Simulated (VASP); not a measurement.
## Dynamics of AlNi3 at finite temperature

Wanted: temperature and structure of AlNi3 along a short trajectory. The start is a computed cell from the Materials Project.

Program: VASP 6.6.1. Level of theory: PBE, spin-polarised from a ferromagnetic start; plane waves and PAW (Ni, Al). Results are calculated unless marked as measured.

## (1) Starting point

Symmetry: Pm-3m, No. 221, cubic system. Conventional cell: a = 3.523 Å, b = 3.523 Å, c = 3.523 Å, α = 90.00°, β = 90.00°, γ = 90.00°. Ni has 8 Ni at 2.49 Å and 4 Al at 2.49 Å nearest. Nearest to Al lie 12 Ni at 2.49 Å. Farther neighbours are not listed.

As a file:

```cif
data_structure
_symmetry_space_group_name_H-M 'Pm-3m'
_symmetry_Int_Tables_number 221
_cell_length_a 3.5231
_cell_length_b 3.5231
_cell_length_c 3.5231
_cell_angle_alpha 90.000
_cell_angle_beta 90.000
_cell_angle_gamma 90.000
_cell_volume 43.73
loop_
_atom_site_label
_atom_site_type_symbol
_atom_site_symmetry_multiplicity
_atom_site_Wyckoff_symbol
_atom_site_fract_x
_atom_site_fract_y
_atom_site_fract_z
_atom_site_occupancy
Ni1 Ni 3 c 0.50000 0.50000 0.00000 1
Al1 Al 1 a 0.00000 0.00000 0.00000 1
```

## (2) Relax the host

First cell and atoms are relaxed at a raised cutoff, so that later runs start from this functional's own cell.

Contents of INCAR:

```
SYSTEM = AlNi3
PREC = Accurate
ENCUT = 360
EDIFF = 1E-06
NELM = 120
ISMEAR = 1
SIGMA = 0.15
LREAL = .FALSE.
ALGO = Normal
GGA = PE
NBANDS = 26
ISPIN = 2
MAGMOM = 1 1 1 0
LASPH = .TRUE.
LMAXMIX = 4
LORBIT = 11
LWAVE = .FALSE.
LCHARG = .FALSE.
KPAR = 4
IBRION = 2
NSW = 40
ISIF = 3
EDIFFG = -0.02
POTIM = 0.4
```

Contents of POSCAR:

```
AlNi3
1.0
    3.5230547267      0.0000000000      0.0000000000
    0.0000000000      3.5230547267      0.0000000000
    0.0000000000      0.0000000000      3.5230547267
Ni Al
3 1
Direct
    0.5000000000      0.5000000000      0.0000000000
    0.5000000000      0.0000000000      0.5000000000
    0.0000000000      0.5000000000      0.5000000000
    0.0000000000      0.0000000000      0.0000000000
```

Contents of KPOINTS:

```
Automatic mesh
0
Gamma
7 7 7
0 0 0
```

PAW data sets: Ni and Al (PBE family, release 64).

On the command line:

```
$ mpirun -np 4 vasp_std
```

The log of the run:

```text
[banner, memory and clock lines left out]
running    4 mpi-ranks, on    1 nodes
 distrk:  each k-point on    1 cores,    4 groups
 distr:  one band on    1 cores,    1 groups

 POSCAR found type information on POSCAR NiAl
 POSCAR found :  2 types and       4 ions
 LDA part: xc-table for (Slater+PW92), standard interpolation
 POSCAR, INCAR and KPOINTS ok, starting setup
 FFT: planning ... GRIDC
 FFT: planning ... GRID_SOFT
 FFT: planning ... GRID
 WAVECAR not read
 entering main loop
       N       E                     dE             d eps       ncg     rms          rms(c)
DAV:   1     0.157796245654E+03    0.15780E+03   -0.11175E+04  2128   0.126E+03
DAV:   2    -0.179228085905E+02   -0.17572E+03   -0.16385E+03  2086   0.264E+02
DAV:   3    -0.257596099424E+02   -0.78368E+01   -0.75381E+01  2340   0.739E+01
DAV:   4    -0.258859107067E+02   -0.12630E+00   -0.12618E+00  2490   0.873E+00
DAV:   5    -0.258900210948E+02   -0.41104E-02   -0.41101E-02  2426   0.141E+00    0.205E+01
DAV:   6    -0.266129082885E+02   -0.72289E+00   -0.36670E+01  2430   0.107E+02    0.207E+01
DAV:   7    -0.219356029425E+02    0.46773E+01   -0.12135E+01  2464   0.583E+01    0.290E+00
DAV:   8    -0.218966435363E+02    0.38959E-01   -0.23624E-01  2356   0.350E+00    0.153E+00
DAV:   9    -0.218745811112E+02    0.22062E-01   -0.21868E-02  2746   0.210E+00    0.693E-01
DAV:  10    -0.218734772262E+02    0.11039E-02   -0.26451E-03  2506   0.508E-01    0.106E-01
DAV:  11    -0.218734826011E+02   -0.53748E-05   -0.24413E-04  2394   0.176E-01    0.689E-02
DAV:  12    -0.218734579979E+02    0.24603E-04   -0.26305E-05  2940   0.792E-02    0.475E-02
DAV:  13    -0.218734548259E+02    0.31720E-05   -0.54665E-06  2310   0.289E-02    0.140E-02
DAV:  14    -0.218734546694E+02    0.15644E-06   -0.11064E-06  1586   0.173E-02
   1 F= -.21873455E+02 E0= -.21873840E+02  d E =-.218735E+02  mag=     0.7784
 curvature:   0.00 expect dE= 0.000E+00 dE for cont linesearch  0.000E+00
 trial: gam= 0.00000 g(F)=  0.000E+00 g(S)=  0.102E+00 ort = 0.000E+00 (trialstep = 0.100E+01)
 search vector abs. value=  0.102E+00
 bond charge predicted
       N       E                     dE             d eps       ncg     rms          rms(c)
DAV:   1    -0.239999436689E+02   -0.21265E+01   -0.14795E+01  2132   0.591E+01    0.137E+01
DAV:   2    -0.247917753102E+02   -0.79183E+00   -0.18760E+01  2446   0.708E+01    0.133E+01
DAV:   3    -0.219049030646E+02    0.28869E+01   -0.58579E+00  2448   0.442E+01    0.234E+00
DAV:   4    -0.218917896083E+02    0.13113E-01   -0.18131E-01  2122   0.337E+00    0.137E+00
DAV:   5    -0.218834543838E+02    0.83352E-02   -0.10216E-02  2912   0.117E+00    0.855E-01
DAV:   6    -0.218865955386E+02   -0.31412E-02   -0.15201E-03  2692   0.466E-01    0.810E-01
DAV:   7    -0.218939324421E+02   -0.73369E-02   -0.30554E-03  2492   0.990E-01    0.626E-01
DAV:   8    -0.218688181248E+02    0.25114E-01   -0.32716E-02  2480   0.326E+00    0.185E+00
DAV:   9    -0.218951407172E+02   -0.26323E-01   -0.12070E-02  2476   0.208E+00    0.354E-01
DAV:  10    -0.218961707555E+02   -0.10300E-02   -0.10912E-03  2650   0.411E-01    0.134E-01
DAV:  11    -0.218961723396E+02   -0.15841E-05   -0.67359E-05  2180   0.895E-02    0.127E-01
DAV:  12    -0.218962781214E+02   -0.10578E-03   -0.50835E-05  2498   0.131E-01    0.306E-02
DAV:  13    -0.218962827015E+02   -0.45801E-05   -0.73316E-06  2156   0.237E-02    0.239E-02
DAV:  14    -0.218962865987E+02   -0.38972E-05   -0.19243E-06  1396   0.259E-02    0.616E-03
DAV:  15    -0.218962868892E+02   -0.29046E-06   -0.70903E-07  1130   0.981E-03
   2 F= -.21896287E+02 E0= -.21896815E+02  d E =-.228322E-01  mag=     0.8062
 trial-energy change:   -0.022832  1 .order   -0.025444   -0.101501    0.050613
 step:   0.6436(harm=  0.6673)  dis= 0.00000  next Energy=   -21.905423 (dE=-0.320E-01)
 bond charge predicted
       N       E                     dE             d eps       ncg     rms          rms(c)
DAV:   1    -0.221653160951E+02   -0.26903E+00   -0.18654E+00  2136   0.201E+01    0.462E+00
DAV:   2    -0.222263341621E+02   -0.61018E-01   -0.21666E+00  2422   0.258E+01    0.487E+00
DAV:   3    -0.219103085253E+02    0.31603E+00   -0.76531E-01  2438   0.148E+01    0.665E-01
DAV:   4    -0.219066555975E+02    0.36529E-02   -0.95302E-03  2132   0.751E-01    0.351E-01
DAV:   5    -0.219052015145E+02    0.14541E-02   -0.96042E-04  2974   0.408E-01    0.956E-02
DAV:   6    -0.219052086778E+02   -0.71633E-05   -0.11862E-04  2130   0.872E-02    0.428E-02
DAV:   7    -0.219052156878E+02   -0.70100E-05   -0.24803E-05  2436   0.531E-02    0.178E-02
DAV:   8    -0.219052149410E+02    0.74678E-06   -0.11933E-06  1564   0.113E-02
   3 F= -.21905215E+02 E0= -.21905704E+02  d E =-.317603E-01  mag=     0.7972
 curvature:  -0.33 expect dE=-0.328E-05 dE for cont linesearch -0.328E-05
 trial: gam=-0.00977 g(F)=  0.248E-66 g(S)=  0.989E-05 ort = 0.100E-02 (trialstep = 0.929E+00)
 search vector abs. value=  0.106E-08
 reached required accuracy - stopping structural energy minimisation
```

Elapsed: 38 s, on 4 MPI ranks of AMD EPYC 7R43, shared host; peak memory 0.51 GiB; 2.5 min of CPU time.

Lines that name or quote the potential files are left out of all logs, and their timing lines are given in words.

Parts of OUTCAR (step 2):

```text
ion  position               nearest neighbor table
   1  0.500  0.500  0.000-   2 2.49   3 2.49   4 2.49   2 2.49   3 2.49   2 2.49   4 2.49   2 2.49
                             3 2.49   4 2.49   3 2.49   4 2.49
   2  0.500  0.000  0.500-   1 2.49   3 2.49   4 2.49   1 2.49   4 2.49   1 2.49   3 2.49   1 2.49
                             3 2.49   4 2.49   4 2.49   3 2.49
   3  0.000  0.500  0.500-   1 2.49   2 2.49   4 2.49   1 2.49   4 2.49   2 2.49   4 2.49   4 2.49
                             1 2.49   2 2.49   1 2.49   2 2.49
   4  0.000  0.000  0.000-   1 2.49   2 2.49   3 2.49   2 2.49   3 2.49   1 2.49   3 2.49   3 2.49
                             1 2.49   2 2.49   2 2.49   1 2.49

  LATTYP: Found a simple cubic cell.
 ALAT       =     3.5230547267

 Subroutine GETGRP returns: Found 48 space group operations
 (whereof 48 operations were pure point group operations)

The static configuration has the point symmetry O_h .

 Found     20 irreducible k-points:

   k-points           NKPTS =     20   k-points in BZ     NKDIM =     20   number of bands    NBANDS=     26

   dimension x,y,z NGX =    24 NGY =   24 NGZ =   24
   dimension x,y,z NGXF=    48 NGYF=   48 NGZF=   48

   ENCUT  =  360.0 eV  26.46 Ry    5.14 a.u.   5.45  5.45  5.45*2*pi/ulx,y,z

   NELECT =      33.0000    total number of electrons

 k-points in reciprocal lattice and weights: Automatic mesh
   0.00000000  0.00000000  0.00000000       0.003
   0.14285714  0.00000000  0.00000000       0.017
   0.28571429  0.00000000  0.00000000       0.017
   0.42857143  0.00000000  0.00000000       0.017
   0.14285714  0.14285714  0.00000000       0.035
   0.28571429  0.14285714  0.00000000       0.070
   0.42857143  0.14285714  0.00000000       0.070
   0.28571429  0.28571429  0.00000000       0.035
   0.42857143  0.28571429  0.00000000       0.070
[...]
0.42857143  0.42857143  0.28571429       0.070
   0.42857143  0.42857143  0.42857143       0.023

 average (electrostatic) potential at core
       1 -81.6666       2 -81.6666       3 -81.6666       4 -70.1777

 E-fermi :   9.4622

 spin component 1
 k-point     1 :       0.0000    0.0000    0.0000
  band No.  band energies     occupation
    ...
     12       8.8864      1.00000
     13       9.1752      1.01045
     14       9.3428      0.98913
     15       9.3428      0.98913
     16       9.3428      0.98913
     17      10.3320     -0.00000
     18      10.3320     -0.00000
     19      10.3320     -0.00000
     20      15.9841      0.00000
     21      15.9841      0.00000
    ...

 k-point     2 :       0.1429    0.0000    0.0000
  band No.  band energies     occupation
    ...
     12       8.8880      1.00000
     13       8.9241      1.00000
     14       8.9241      1.00000
     15       9.0875      1.00117
     16       9.3430      0.98873
     17       9.4710      0.45064
     18      11.0688     -0.00000
     19      11.0689     -0.00000
     20      15.9695      0.00000
     21      16.4155      0.00000
    ...

 k-point     3 :       0.2857    0.0000    0.0000
  band No.  band energies     occupation
    ...
     13       8.4901      1.00000
     14       8.6783      1.00000
     15       8.7831      1.00000
     16       8.9421      1.00001
     17       9.3436      0.98779
     18      12.4100     -0.00000
     19      12.4100     -0.00000
     20      15.9308      0.00000
     21      16.6903      0.00000
     22      18.1252      0.00000
    ...

 k-point     4 :       0.4286    0.0000    0.0000
  band No.  band energies     occupation
    ...
     13       8.2581      1.00000
     14       8.3484      1.00000
     15       8.4721      1.00000
     16       8.9403      1.00000
     17       9.3439      0.98711
     18      14.0534      0.00000
     19      14.0534      0.00000
     20      15.8903      0.00000
     21      15.9667      0.00000
     22      15.9667      0.00000
    ...

 k-point     5 :       0.1429    0.1429    0.0000
  band No.  band energies     occupation
    ...
     12       8.7388      1.00000
     13       8.7585      1.00000
     14       8.8255      1.00000
     15       9.0118      1.00009
     16       9.2364      1.02740
     17       9.8768     -0.00033
     18      10.4444     -0.00000
     19      11.6010     -0.00000
     20      16.1582      0.00000
     21      17.5032      0.00000
    ...

 k-point     6 :       0.2857    0.1429    0.0000
  band No.  band energies     occupation
    ...
     13       8.4369      1.00000
     14       8.7244      1.00000
     15       8.8547      1.00000
     16       9.0875      1.00117
     17       9.1831      1.01220
     18      11.3011     -0.00000
     19      12.7988      0.00000
     20      15.7020      0.00000
     21      16.7667      0.00000
     22      18.1095      0.00000
    ...

  Total        0.0184850      0.0184850      0.0184850     -0.0000000     -0.0000000      0.0000000
  in kB        0.6541962      0.6541962      0.6541962     -0.0000000     -0.0000000      0.0000000
  external PRESSURE =       0.6541962 kB  Pullay stress =       0.0000000 kB

  energy-cutoff  :      360.00
  volume of cell :       45.27
      direct lattice vectors                 reciprocal lattice vectors
     3.564024900  0.000000000  0.000000000     0.280581654 -0.000000000 -0.000000000
     0.000000000  3.564024900 -0.000000000    -0.000000000  0.280581654 -0.000000000
     0.000000000  0.000000000  3.564024900    -0.000000000  0.000000000  0.280581654

 POSITION                                       TOTAL-FORCE (eV/Angst)
 -----------------------------------------------------------------------------------
      1.78201      1.78201     -0.00000        -0.000000     -0.000000      0.000000
      1.78201      0.00000      1.78201         0.000000      0.000000      0.000000
      0.00000      1.78201      1.78201        -0.000000      0.000000      0.000000
      0.00000      0.00000      0.00000        -0.000000     -0.000000      0.000000
 -----------------------------------------------------------------------------------
    total drift:                                0.000000     -0.000000     -0.000000

  FREE ENERGIE OF THE ION-ELECTRON SYSTEM (eV)
  ---------------------------------------------------
  free  energy   TOTEN  =       -21.9052149410 eV

  energy  without entropy=      -21.9066828726  energy(sigma->0) =      -21.90570425

 reached required accuracy - stopping structural energy minimisation

 total charge
# of ion       s       p       d       tot
------------------------------------------
    1        0.492   0.516   8.367   9.375
    2        0.492   0.516   8.367   9.375
    3        0.492   0.516   8.367   9.375
    4        0.407   0.393   0.000   0.800
--------------------------------------------------
tot          1.884   1.940  25.100  28.924

 magnetization (x)
# of ion       s       p       d       tot
------------------------------------------
    1       -0.003  -0.010   0.296   0.283
    2       -0.003  -0.010   0.296   0.283
    3       -0.003  -0.010   0.296   0.283
    4       -0.000  -0.008   0.000  -0.008
--------------------------------------------------
tot         -0.010  -0.037   0.888   0.841

[... 6 further parts left out ...]
```

CONTCAR:

```
AlNi3
   1.00000000000000
     3.5640248998016890    0.0000000000000000    0.0000000000000000
     0.0000000000000000    3.5640248998016890   -0.0000000000000000
     0.0000000000000000    0.0000000000000000    3.5640248998016890
  Ni              Al
     3     1
Direct
     0.5000000000000000    0.5000000000000000    0.0000000000000000
     0.5000000000000000    0.0000000000000000    0.5000000000000000
     0.0000000000000000    0.5000000000000000    0.5000000000000000
     0.0000000000000000    0.0000000000000000    0.0000000000000000
```

The magnetic state follows from one typed start and may not be the lowest. The k-mesh is coarse for a metal. The run keeps the 48 symmetry operations of its start, so it cannot find a distortion of lower symmetry.

The steps of the relaxation:

```tsv
step	energy less that of the first step (eV)	largest force (eV/Å)	pressure (GPa)	volume (Å³)
1	0.0000	0.0000	6.86	43.73
2	-0.0228	0.0000	-3.24	46.14
3	-0.0318	0.0000	0.07	45.27
```

```tsv
conventional cell, symmetrised	before	after	change
a (Å)	3.523	3.564	+1.2 %
b (Å)	3.523	3.564	+1.2 %
c (Å)	3.523	3.564	+1.2 %
volume (Å³/atom)	10.93	11.32	+3.5 %
```

The relaxed structure:

```
Ni Al
1.0
     3.56402    0.00000    0.00000
     0.00000    3.56402    0.00000
     0.00000    0.00000    3.56402
Ni Al
3 1
Cartesian
  1.7820 1.7820 0.0000
  1.7820 0.0000 1.7820
  0.0000 1.7820 1.7820
  0.0000 0.0000 0.0000
```

Numbers from this step:

```
electronic cycles                                 : 37
electrons                                         : 33
free energy (TOTEN)                               : -21.91 eV
energy at zero smearing                           : -21.91 eV
Fermi energy                                      : 9.462 eV
moment of the cell, from the last line of the log : 0.7972 μB
labelled metallic, from the levels on this mesh   : yes
```

Spin moment in the PAW sphere by atom:

```tsv
atom	spin moment in the PAW sphere (μB)
Ni1	0.283
Ni2	0.283
Ni3	0.283
Al4	-0.008
```

The run ended after 3 ionic steps, 0.032 eV below its first step, once forces and stress met EDIFFG = -0.02.

(Continued in part 2 of 3.)

[Lines on the potential files, build, host, timing and source positions are cut from VASP's logs without a mark.]

[Logs are printed without paths, hosts, clocks, repeated set-up lines and the standing remarks that a program may print on its own settings, such as how far it seeks lower states.]

[Hosts, paths, dates, database ids (printed as entryN), source tags and the programs' standing remarks are cut or masked in the printed files.]

[Runs that stopped without an error message from VASP are left out.]
